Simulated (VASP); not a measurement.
# CSO (R3m) in VASP: settings compared, part 2 of 2

VASP 6.6.1. The steps go on from the part before.

### Step 4. Phonons, r2SCAN

This run uses another cell than the first one, of 17.25 Å³/atom, 1.121 times its volume.

File POSCAR:

```
CSO
1.0
    2.8217122302      1.6291163158      1.8766784539
   -2.8217122302      1.6291163158      1.8766784539
    0.0000000000     -3.2582326313      1.8766784539
  C               S               O
     1     1     1
Direct
     0.7990918105881513    0.7990918105881513    0.7990918105881512
     0.5245701752368562    0.5245701752368562    0.5245701752368563
     0.0065380141749905    0.0065380141749905    0.0065380141749905
```

File INCAR.step1:

```
SYSTEM = CSO
ALGO = Normal
EDIFF = 1E-8
EDIFFG = -0.002
ENCUT = 600
IBRION = 2
ISIF = 3
ISMEAR = 0
KPAR = 2
LASPH = .TRUE.
LCHARG = .FALSE.
LMIXTAU = .TRUE.
LREAL = .FALSE.
LWAVE = .FALSE.
METAGGA = R2SCAN
NELM = 80
NSW = 40
PREC = Accurate
PSTRESS = 27.0
SIGMA = 0.03
```

File INCAR.step2:

```
SYSTEM = CSO
ALGO = Normal
EDIFF = 1E-8
ENCUT = 600
IBRION = 6
ISIF = 2
ISMEAR = 0
KPAR = 2
LASPH = .TRUE.
LCHARG = .FALSE.
LMIXTAU = .TRUE.
LREAL = .FALSE.
LWAVE = .FALSE.
METAGGA = R2SCAN
NELM = 80
NFREE = 2
NSW = 1
POTIM = 0.015
PREC = Accurate
PSTRESS = 27.0
SIGMA = 0.03
```

File KPOINTS:

```
k-points
0
G
  7 7 7
  0 0 0
```

Potentials or basis: VASP PAW PBE potentials, release 64 (C, S, O).

Command:

```
> cat potpaw_PBE.64/C/POTCAR potpaw_PBE.64/S/POTCAR potpaw_PBE.64/O/POTCAR > POTCAR
> cp INCAR.step1 INCAR
> mpirun -np 2 vasp_std > vasp.out
> cp CONTCAR POSCAR
> cp INCAR.step2 INCAR
> mpirun -np 2 vasp_std > vasp.out
```

OUTCAR:

```text
SYSTEM = CSO
   EDIFF = 1E-8
   ENCUT = 600
   IBRION = 6
   ISIF = 2
   ISMEAR = 0
   LASPH = .TRUE.
   LREAL = .FALSE.
   METAGGA = R2SCAN
   NELM = 80
   NFREE = 2
   NSW = 1
   POTIM = 0.015
   PREC = Accurate
   PSTRESS = 27.0

 ion  position               nearest neighbor table
   1  0.799  0.799  0.799-   3 1.17   2 1.55
   2  0.525  0.525  0.525-   1 1.55
   3  0.007  0.007  0.007-   1 1.17

  LATTYP: Found a trigonal (rhomboedric) cell.
 ALAT       =     3.7600534437
 COS(alpha) =    -0.1263345367

  Lattice vectors:

 A1 = (   2.8217122302,   1.6291163158,   1.8766784539)
 A2 = (  -2.8217122302,   1.6291163158,   1.8766784539)
 A3 = (   0.0000000000,  -3.2582326313,   1.8766784539)

Analysis of symmetry for initial positions (statically):
=====================================================================
 Subroutine PRICEL returns:
 Original cell was already a primitive cell.

 Routine SETGRP: Setting up the symmetry group for a
 trigonal (rhombohedral) supercell.

 Subroutine GETGRP returns: Found  6 space group operations
 (whereof  6 operations were pure point group operations)
 out of a pool of 12 trial point group operations.

The static configuration has the point symmetry C_3v.

Analysis of symmetry for dynamics (positions and initial velocities):
=====================================================================
 Subroutine PRICEL returns:
 Original cell was already a primitive cell.

 Routine SETGRP: Setting up the symmetry group for a
 trigonal (rhombohedral) supercell.

 Subroutine GETGRP returns: Found  6 space group operations
 (whereof  6 operations were pure point group operations)
 out of a pool of 12 trial point group operations.

The dynamic configuration has the point symmetry C_3v.

 Subroutine INISYM returns: Found  6 space group operations
 (whereof  6 operations are pure point group operations),
 and found     1 'primitive' translations

----------------------------------------------------------------------------------------

                                     Primitive cell

  volume of cell :      51.7614

  direct lattice vectors                    reciprocal lattice vectors
     2.821712230  1.629116316  1.876678454     0.177197375  0.102304952  0.177618778
    -2.821712230  1.629116316  1.876678454    -0.177197375  0.102304952  0.177618778
     0.000000000 -3.258232631  1.876678454     0.000000000 -0.204609904  0.177618778

  length of vectors
     3.760053444  3.760053444  3.760053444     0.270949521  0.270949521  0.270949521

  position of ions in fractional coordinates (direct lattice)
     0.799091811  0.799091811  0.799091811
     0.524570175  0.524570175  0.524570175
     0.006538014  0.006538014  0.006538014

  ion indices of the primitive-cell ions
   primitive index   ion index
[... 129 lines left out ...]

  FORCE on cell =-STRESS in cart. coord.  units (eV):
  Direction    XX          YY          ZZ          XY          YZ          ZX
  --------------------------------------------------------------------------------------
  -------------------------------------------------------------------------------------
  Total        0.8738090      0.8738090      0.8671887      0.0000000      0.0000000      0.0000000
  in kB       27.0471290     27.0471290     26.8422103      0.0000000      0.0000000      0.0000000
  external PRESSURE =      -0.0211773 kB  Pullay stress =      27.0000000 kB
[... 100 lines left out ...]
  energy  without entropy=      -25.3858909355  energy(sigma->0) =      -25.38589094

  enthalpy is  TOTEN    =       -24.5136045105 eV   P V=        0.8722864250

[... ionic steps 4 to 10 ...]

--------------------------------------- Ionic step       11  -------------------------------------------

 number of electron      16.0000003 magnetization

------------------------ aborting loop because EDIFF is reached ----------------------------------------
[... 73 lines left out ...]
--------------------------------------- Ionic step       13  -------------------------------------------

 number of electron      16.0000001 magnetization

 Free energy of the ion-electron system (eV)
  ---------------------------------------------------
  ext. energy  EPLUGINS =         0.00000000
  ---------------------------------------------------
  free energy    TOTEN  =       -25.37563543 eV

  energy without entropy =      -25.37563543  energy(sigma->0) =      -25.37563543

 E-fermi :  -0.2957     XC(G=0):  -8.9340

 val. band max:       -0.4656123522   @ k =   0.4286   0.0000   0.0000
 cond. band min:       4.3187930108   @ k =   0.0000   0.0000   0.0000
 fundamental gap:      4.7844053629
 Fermi energy:        -0.2956723513

 k-point     1 :       0.0000    0.0000    0.0000
  band No.  band energies     occupation
      1     -23.6504      2.00000
      2     -14.9711      2.00000
      3      -7.8729      2.00000
      4      -5.0694      2.00000
      5      -5.0694      2.00000
      6      -4.6696      2.00000
      7      -0.8333      2.00000
      8      -0.8333      2.00000
      9       4.3188      0.00000
     10       4.3188      0.00000
     11       6.3477      0.00000
     12       9.3546      0.00000
[... 331 lines left out ...]
 k-point    24 :       0.4286    0.2857    0.1429
  band No.  band energies     occupation
      1     -23.5918      2.00000
      2     -14.7941      2.00000
      3      -7.7395      2.00000
      4      -6.0629      2.00000
      5      -5.4471      2.00000
      6      -5.0637      2.00000
      7      -0.8719      2.00000
      8      -0.7521      2.00000
      9       4.5785      0.00000
     10       5.1543      0.00000
     11       7.5188      0.00000
     12       9.9561      0.00000

 [... further k-points ...]

------------------------ aborting loop because EDIFF is reached ----------------------------------------

  FORCE on cell =-STRESS in cart. coord.  units (eV):
  Direction    XX          YY          ZZ          XY          YZ          ZX
  --------------------------------------------------------------------------------------
  -------------------------------------------------------------------------------------
  Total        0.8742186      0.8742186      2.7822683      0.0000000      0.0000000      0.0000000
  in kB       27.0598079     27.0598079     86.1199289      0.0000000      0.0000000      0.0000000
  external PRESSURE =      19.7465149 kB  Pullay stress =      27.0000000 kB
[... 22 lines left out ...]
  energy  without entropy=      -25.3756354317  energy(sigma->0) =      -25.37563543

  enthalpy is  TOTEN    =       -24.5033490068 eV   P V=        0.8722864250

 INTERNAL STRAIN TENSORS FROM DISPLACED ATOMS
 ============================================

 INTERNAL STRAIN TENSOR FOR ION    1 for displacements in x,y,z  (eV/Angst):
          X           Y           Z          XY          YZ          ZX
  --------------------------------------------------------------------------------
  x    -0.00000     0.00000     0.00000     0.49840     0.00000     0.05784
  y     0.49840    -0.49840     0.00000     0.00000     0.05788    -0.00000
  z     1.21134     1.21134    41.25306     0.00000     0.00000     0.00000

 INTERNAL STRAIN TENSOR FOR ION    3 for displacements in x,y,z  (eV/Angst):
          X           Y           Z          XY          YZ          ZX
  --------------------------------------------------------------------------------
  x     0.00000     0.00000     0.00000     0.53707    -0.00000    -0.24436
  y     0.53707    -0.53707    -0.00000    -0.00000    -0.24431    -0.00000
  z    -0.05176    -0.05176  -122.89518     0.00000    -0.00000     0.00000

 Eigenvectors and eigenvalues of the dynamical matrix
 ----------------------------------------------------

   1 f  =   61.594589 THz   387.010213 2PiTHz 2054.574318 cm-1   254.734635 meV
             X         Y         Z           dx          dy          dz
      0.000000  0.000000  4.498915    -0.000000    0.000000    0.823989
      0.000000  0.000000  2.953349     0.000000   -0.000000   -0.111961
      0.000000  0.000000  0.036809     0.000000   -0.000000   -0.555434
[... 43 lines left out ...]
   9 f/i=    0.016765 THz     0.105340 2PiTHz    0.559234 cm-1     0.069336 meV
             X         Y         Z           dx          dy          dz
      0.000000  0.000000  4.498915     0.049748   -0.443870    0.000000
      0.000000  0.000000  2.953349     0.081629   -0.728322    0.000000
      0.000000  0.000000  0.036809     0.057162   -0.510021    0.000000

 ELASTIC MODULI CONTR FROM IONIC RELAXATION (kBar)
 Direction    XX          YY          ZZ          XY          YZ          ZX
 --------------------------------------------------------------------------------
 XX         -23.7589     22.0310     51.1042     -0.0000      5.7036      0.0000
 YY          22.0310    -23.7589     51.1042      0.0000     -5.7036     -0.0000
 ZZ          51.1042     51.1042  -8084.5947      0.0000     -0.0000     -0.0000
 XY          -0.0000      0.0000      0.0000    -22.8950      0.0000      5.7057
 YZ           5.7036     -5.7036     -0.0000      0.0000     -1.5416     -0.0000
 ZX           0.0000     -0.0000     -0.0000      5.7057     -0.0000     -1.5426
 --------------------------------------------------------------------------------
```

It took 15 min on 2 MPI ranks of Intel Xeon 6975P-C (Granite Rapids), shared host; peak memory 0.35 GiB.

Results:

* Highest phonon frequency at Γ, LO-TO splitting left out: 2055 cm⁻¹

Phonon frequencies in cm⁻¹ (negative: imaginary):
```
              q point                       frequencies
(0.000, 0.000, 0.000)  -1 -1 0 149 149 514 514 900 2055
```

Caveat: the standard files for N, O and F lose accuracy on very short bonds; the PAW data sets were made with another functional, which shifts forces and pressure a little.

### Step 5. Phonons, PBEsol, target pressure 5 GPa, at which the enthalpy is minimised

This run uses another cell than the first one, of 15.26 Å³/atom, 0.991 times its volume.

File POSCAR:

```
CSO
1.0
    2.6867595863      1.5512013704      1.8309898611
   -2.6867595863      1.5512013704      1.8309898611
   -0.0000000000     -3.1024027408      1.8309898611
  C               S               O
     1     1     1
Direct
     0.7993731723157840    0.7993731723157840    0.7993731723157840
     0.5175446036583573    0.5175446036583573    0.5175446036583573
     0.0132822240258563    0.0132822240258563    0.0132822240258563
```

File INCAR.step1:

```
SYSTEM = CSO
PREC = Accurate
ENCUT = 600
EDIFF = 1E-8
ISMEAR = 0
SIGMA = 0.03
LREAL = .False.
LASPH = .True.
NELM = 80
ALGO = Normal
ISIF = 3
LWAVE = .False.
LCHARG = .False.
GGA = PS
PSTRESS = 50.0
KPAR = 2
IBRION = 2
NSW = 40
EDIFFG = -0.002
```

File INCAR.step2:

```
SYSTEM = CSO
PREC = Accurate
ENCUT = 600
EDIFF = 1E-8
ISMEAR = 0
SIGMA = 0.03
LREAL = .False.
LASPH = .True.
NELM = 80
ALGO = Normal
ISIF = 2
LWAVE = .False.
LCHARG = .False.
GGA = PS
PSTRESS = 50.0
KPAR = 2
IBRION = 6
NFREE = 2
POTIM = 0.015
NSW = 1
```

File KPOINTS:

```
regular mesh
0
Gamma
  7 7 7
  0 0 0
```

Potentials or basis: VASP PAW PBE potentials, release 64 (C, S, O).

Command:

```
> cat potpaw_PBE.64/C/POTCAR potpaw_PBE.64/S/POTCAR potpaw_PBE.64/O/POTCAR > POTCAR
> cp INCAR.step1 INCAR
> mpirun -np 2 vasp_std > vasp.out
> cp CONTCAR POSCAR
> cp INCAR.step2 INCAR
> mpirun -np 2 vasp_std > vasp.out
```

OUTCAR:

```text
SYSTEM = CSO
   PREC = Accurate
   ENCUT = 600
   EDIFF = 1E-8
   ISMEAR = 0
   LREAL = .False.
   LASPH = .True.
   NELM = 80
   ISIF = 2
   GGA = PS
   PSTRESS = 50.0
   IBRION = 6
   NFREE = 2
   POTIM = 0.015
   NSW = 1

 ion  position               nearest neighbor table
   1  0.799  0.799  0.799-   3 1.18   2 1.55
   2  0.518  0.518  0.518-   1 1.55
   3  0.013  0.013  0.013-   1 1.18

  LATTYP: Found a trigonal (rhomboedric) cell.
 ALAT       =     3.6013976532
 COS(alpha) =    -0.1122693912

  Lattice vectors:

 A1 = (   2.6857220970,   1.5506023757,   1.8310090516)
[... 763 lines left out ...]
  --------------------------------------------------------------------------------------
  -------------------------------------------------------------------------------------
  Total        1.4345280      1.4345280      3.2648738     -0.0000000     -0.0000000     -0.0000000
  in kB       50.2361504     50.2361504    114.3335595     -0.0000000     -0.0000000     -0.0000000
  external PRESSURE =      21.6019534 kB  Pullay stress =      50.0000000 kB
[... 22 lines left out ...]
  energy  without entropy=      -20.3577000038  energy(sigma->0) =      -20.35770000

  enthalpy is  TOTEN    =       -18.9299154447 eV   P V=        1.4277845591

 INTERNAL STRAIN TENSORS FROM DISPLACED ATOMS
 ============================================

 INTERNAL STRAIN TENSOR FOR ION    1 for displacements in x,y,z  (eV/Angst):
          X           Y           Z          XY          YZ          ZX
  --------------------------------------------------------------------------------
  x     0.00000     0.00000     0.00000     0.35562     0.00000     0.07275
  y     0.35562    -0.35562     0.00000    -0.00000     0.07276     0.00000
  z     1.74916     1.74916    38.50949     0.00000     0.00000     0.00000

 INTERNAL STRAIN TENSOR FOR ION    3 for displacements in x,y,z  (eV/Angst):
          X           Y           Z          XY          YZ          ZX
  --------------------------------------------------------------------------------
  x     0.00000    -0.00000     0.00000     0.88164    -0.00000    -0.31251
  y     0.88164    -0.88164     0.00000     0.00000    -0.31253     0.00000
  z    -0.54435    -0.54435  -117.47079     0.00000     0.00000     0.00000

 Eigenvectors and eigenvalues of the dynamical matrix
 ----------------------------------------------------

   1 f  =   60.508185 THz   380.184138 2PiTHz 2018.335792 cm-1   250.241632 meV
             X         Y         Z           dx          dy          dz
      0.000000  0.000000  4.390936     0.000000   -0.000000    0.826274
      0.000000  0.000000  2.842980    -0.000000    0.000000   -0.116428
      0.000000  0.000000  0.072909    -0.000000    0.000000   -0.551104
[... 43 lines left out ...]
   9 f/i=    0.006506 THz     0.040879 2PiTHz    0.217018 cm-1     0.026907 meV
             X         Y         Z           dx          dy          dz
      0.000000  0.000000  4.390936    -0.021784    0.446701   -0.000000
      0.000000  0.000000  2.842980    -0.035611    0.730243   -0.000000
      0.000000  0.000000  0.072909    -0.025096    0.514618   -0.000000

 ELASTIC MODULI CONTR FROM IONIC RELAXATION (kBar)
 Direction    XX          YY          ZZ          XY          YZ          ZX
 --------------------------------------------------------------------------------
 XX         -35.7564     33.3078     38.2306     -0.0000      8.5597      0.0000
 YY          33.3078    -35.7564     38.2306     -0.0000     -8.5597      0.0000
 ZZ          38.2306     38.2306  -8742.2802      0.0000      0.0000     -0.0000
 XY          -0.0000     -0.0000      0.0000    -34.5321      0.0000      8.5591
 YZ           8.5597     -8.5597      0.0000      0.0000     -2.2433     -0.0000
 ZX           0.0000      0.0000     -0.0000      8.5591     -0.0000     -2.2430
 --------------------------------------------------------------------------------
```

OUTCAR.step1:

```text
SYSTEM = CSO
   PREC = Accurate
   ENCUT = 600
   EDIFF = 1E-8
   ISMEAR = 0
   LREAL = .False.
   LASPH = .True.
   NELM = 80
   ISIF = 3
[... 819 lines left out ...]
  -------------------------------------------------------------------------------------
  Total        1.4268194      1.4268194      1.4336876     -0.0000000      0.0000000      0.0000000
  in kB       49.9662021     49.9662021     50.2067201     -0.0000000      0.0000000      0.0000000
  external PRESSURE =       0.0463747 kB  Pullay stress =      50.0000000 kB
[... 22 lines left out ...]
  energy  without entropy=      -20.3685607205  energy(sigma->0) =      -20.36856072

  enthalpy is  TOTEN    =       -18.9407761614 eV   P V=        1.4277845591

 reached required accuracy - stopping structural energy minimisation
```

OSZICAR.step1:

```text
N       E                     dE             d eps       ncg     rms          rms(c)
DAV:   1     0.670353493161E+02    0.67035E+02   -0.79527E+03  1056   0.130E+03
[... 64 lines left out ...]
DAV:   1    -0.203685675409E+02    0.26900E-03   -0.18076E-04  1064   0.125E-01    0.161E-02
DAV:   2    -0.203685618718E+02    0.56691E-05   -0.12128E-05  1168   0.396E-02    0.655E-03
DAV:   3    -0.203685607995E+02    0.10723E-05   -0.17611E-06  1160   0.141E-02    0.272E-03
DAV:   4    -0.203685606057E+02    0.19380E-06   -0.79556E-07  1220   0.707E-03    0.176E-03
DAV:   5    -0.203685606569E+02   -0.51171E-07   -0.17454E-08  1060   0.136E-03    0.999E-04
DAV:   6    -0.203685607139E+02   -0.57045E-07   -0.40528E-09   540   0.652E-04    0.160E-04
DAV:   7    -0.203685607205E+02   -0.65584E-08   -0.51110E-10   540   0.237E-04
   7 F= -.18940776E+02 E0= -.18940776E+02  d E =-.154554E-05
```

It took 2.7 min on 2 MPI ranks of Intel Xeon 6975P-C (Granite Rapids), shared host; peak memory 0.35 GiB.

Results:

```
Relaxed volume                                          : 15.25 Å³/atom
Relaxed cell                                            : a = 3.601 Å, b = 3.601 Å, c = 3.601 Å, α = 96.45°, β = 96.45°, γ = 96.45°
Space group after relaxing (to 0.05 Å)                  : R3m (No. 160)
Highest phonon frequency at Γ, LO-TO splitting left out : 2018 cm⁻¹
```

The path:
| step | energy change (eV) | largest force (eV/Å) | pressure (GPa) | volume (Å³) |
| --- | --- | --- | --- | --- |
| 1 | 0.0000 | 0.0045 | 4.97 | 45.79 |
| 2 | 0.0005 | 0.0303 | 5.01 | 45.77 |
| 3 | 0.0002 | 0.0065 | 4.99 | 45.78 |
| 4 | 0.0005 | 0.0048 | 5.00 | 45.77 |
| 5 | 0.0007 | 0.0093 | 5.02 | 45.76 |
| 6 | 0.0008 | 0.0073 | 5.01 | 45.76 |
| 7 | 0.0011 | 0.0013 | 5.00 | 45.75 |

Final structure:
```yaml
crystal:
  lattice:
    - [2.68572, 1.55060, 1.83101]
    - [-2.68572, 1.55060, 1.83101]
    - [0.00000, -3.10120, 1.83101]
  atoms:
    - { symbol: C, position: [0.79937, 0.79937, 0.79937] }
    - { symbol: S, position: [0.51756, 0.51756, 0.51756] }
    - { symbol: O, position: [0.01327, 0.01327, 0.01327] }
```

Phonon frequencies in cm⁻¹ (negative: imaginary):
```tsv
q point	frequencies
(0.000, 0.000, 0.000)	0 0 0 170 170 476 476 890 2018
```

Caveat: the standard files for N, O and F lose accuracy on very short bonds; the PAW data sets were made with another functional, which shifts forces and pressure a little.
